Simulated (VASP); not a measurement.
# TiAu (Pm-3m) in VASP: a series of runs, part 2 of 2

VASP 6.6.1. Earlier steps stand in the parts before.

**4. Single point, r2SCAN, non-collinear spin, zero start, spin-orbit coupling**

This run uses another cell than the first one, of 17.07 Å³/atom.

Contents of POSCAR:

```
TiAu
1.0
    3.2439540500      0.0000000000      0.0000000000
    0.0000000000      3.2439540500      0.0000000000
    0.0000000000      0.0000000000      3.2439540500
Ti Au
1 1
Direct
    0.5000000000      0.5000000000      0.5000000000
    0.0000000000      0.0000000000      0.0000000000
```

Contents of INCAR.step1:

```
PREC     = Accurate       # precision mode
ENCUT    = 550            # plane-wave cutoff, eV
ISMEAR   = -1             # smearing method
SIGMA    = 0.1            # smearing width, eV
LREAL    = False          # projectors in reciprocal space
LASPH    = True           # aspherical terms in the spheres
NELM     = 200            # most SCF steps
MAGMOM   = 0 0 0 0 0 0    # initial moments
LSORBIT  = True           # spin-orbit coupling
GGA_COMPAT= False        
LMAXMIX  = 4              # l up to which the mixer works
NBANDS   = 35             # bands
GGA      = PE             # functional
ALGO     = Normal         # electronic algorithm
EDIFF    = 1E-5           # SCF threshold, eV
LWAVE    = True           # write WAVECAR
LCHARG   = False          # write CHGCAR
```

Contents of INCAR.step2:

```
PREC     = Accurate       # precision mode
ENCUT    = 550            # plane-wave cutoff, eV
EDIFF    = 1E-6           # SCF threshold, eV
ISMEAR   = -1             # smearing method
SIGMA    = 0.1            # smearing width, eV
LREAL    = False          # projectors in reciprocal space
LASPH    = True           # aspherical terms in the spheres
NELM     = 200            # most SCF steps
ALGO     = Normal         # electronic algorithm
ISIF     = 2              # what is computed and relaxed
LWAVE    = False          # write WAVECAR
LCHARG   = False          # write CHGCAR
MAGMOM   = 0 0 0 0 0 0    # initial moments
LORBIT   = 11             # projections on sites
LSORBIT  = True           # spin-orbit coupling
GGA_COMPAT= False        
LORBMOM  = True         
LMAXMIX  = 4              # l up to which the mixer works
METAGGA  = R2SCAN         # meta-GGA
LMIXTAU  = True         
NBANDS   = 35             # bands
ISTART   = 1
```

Contents of KPOINTS:

```
Automatic mesh
0
Gamma
  9 9 9
```

Potentials or basis: VASP PAW PBE potentials, release 64 (Ti_sv, Au).

Command:

```
$ cat potpaw_PBE.64/Ti_sv/POTCAR potpaw_PBE.64/Au/POTCAR > POTCAR
$ cp INCAR.step1 INCAR
$ mpirun -np 1 vasp_ncl > vasp.out
$ cp INCAR.step2 INCAR
$ mpirun -np 1 vasp_ncl > vasp.out
```

OUTCAR:

```text
PREC = Accurate
   ENCUT = 550
   EDIFF = 1E-6
   ISMEAR = -1
   LREAL = False
   LASPH = True
   NELM = 200
   ISIF = 2
   LORBIT = 11
   LSORBIT = True
   METAGGA = R2SCAN
   ISTART = 1

 ion  position               nearest neighbor table
   1  0.500  0.500  0.500-   2 2.81   2 2.81   2 2.81   2 2.81   2 2.81   2 2.81   2 2.81   2 2.81

   2  0.000  0.000  0.000-   1 2.81   1 2.81   1 2.81   1 2.81   1 2.81   1 2.81   1 2.81   1 2.81

  LATTYP: Found a simple cubic cell.
 ALAT       =     3.2439540500

  Lattice vectors:

 A1 = (   3.2439540500,   0.0000000000,   0.0000000000)
[... 1206 lines left out ...]
    -0.0560814    -0.0140203     0.0000000    -0.0140203     0.0000000
 l=   3
     0.0000000     0.0000000     0.0000000     0.0000000     0.0000000     0.0000000     0.0000000
     0.0000000     0.0000000     0.0000000     0.0000000     0.0000000     0.0000000     0.0000000
     0.0000000     0.0000000     0.0000000     0.0000000     0.0000000     0.0000000     0.0000000
     0.0000000     0.0000000     0.0000000     0.0000000     0.0000000     0.0000000     0.0000000
     0.0000000     0.0000000     0.0000000     0.0000000     0.0000000     0.0000000     0.0000000
     0.0000000     0.0000000     0.0000000     0.0000000     0.0000000     0.0000000     0.0000000
     0.0000000     0.0000000     0.0000000     0.0000000     0.0000000     0.0000000     0.0000000

 total charge

# of ion       s       p       d       tot
------------------------------------------
    1        2.181   6.127   1.768  10.075
    2        0.742   0.513   8.587   9.842
--------------------------------------------------
tot          2.923   6.640  10.354  19.917

 magnetization (x)

# of ion       s       p       d       tot
------------------------------------------
    1       -0.000   0.000  -0.000  -0.000
    2       -0.000  -0.000  -0.000  -0.000
--------------------------------------------------
tot         -0.000  -0.000  -0.000  -0.000

 magnetization (y)

# of ion       s       p       d       tot
------------------------------------------
    1       -0.000  -0.000   0.000   0.000
    2        0.000  -0.000   0.000   0.000
--------------------------------------------------
tot          0.000  -0.000   0.000   0.000

 magnetization (z)

# of ion       s       p       d       tot
------------------------------------------
    1       -0.000   0.000   0.000  -0.000
    2        0.000  -0.000  -0.000  -0.000
--------------------------------------------------
tot          0.000  -0.000  -0.000  -0.000
```

OUTCAR.step1:

```text
PREC = Accurate
   ENCUT = 550
   ISMEAR = -1
   LREAL = False
   LASPH = True
   NELM = 200
   LSORBIT = True
   GGA = PE
   EDIFF = 1E-5
[... 1195 lines left out ...]
     0.0000000     0.0000000     0.0000000     0.0000000     0.0000000     0.0000000     0.0000000
     0.0000000     0.0000000     0.0000000     0.0000000     0.0000000     0.0000000     0.0000000
     0.0000000     0.0000000     0.0000000     0.0000000     0.0000000     0.0000000     0.0000000
     0.0000000     0.0000000     0.0000000     0.0000000     0.0000000     0.0000000     0.0000000
     0.0000000     0.0000000     0.0000000     0.0000000     0.0000000     0.0000000     0.0000000

=======================================================================

 ========================================================
```

It took 13 min on 1 thread of Intel Xeon 8259CL, shared host; peak memory 0.33 GiB.

Results:

* Free energy: -64.5886 eV
* Pressure: -0.4 GPa
* Net moment: 0.00 μB per cell
* Valence electrons inside the program's atomic spheres: Ti 10.07; Au 9.84

Moments on the atoms (μB; x, y, z):
```
Ti  0.00 0.00 0.00
Au  0.00 0.00 0.00
```

Caveat: the PAW data sets were made with another functional, which shifts forces and pressure a little.

**5. The runs side by side**

| task | spin | cell | k mesh | gap on the mesh (eV) | pressure (GPa) |
| --- | --- | --- | --- | --- | --- |
| single point | off | a = 3.308 Å, 2 atoms | 10 × 10 × 10 | none | -7.6 |
| relaxation of cell and atoms | off | relaxed from a = 3.254 Å, 2 atoms | 10 × 10 × 10 | none | 0.0 |
| single point | non-collinear, zero start, SOC | a = 3.244 Å, 2 atoms | 9 × 9 × 9 | - | -0.4 |

Alike in all rows: level r2SCAN; potentials or basis VASP PAW PBE potentials, release 64 (Ti_sv, Au); cutoff (eV) 550; smearing fermi-dirac 0.1 eV.

Caveats: the PAW data sets were made with another functional, which shifts forces and pressure a little; spin-orbit coupling is left out, which moves the levels of the heavy elements (at least some runs); the cell stands under tension (at least some runs).

Absolute energies hang on the potentials; compare differences alone.
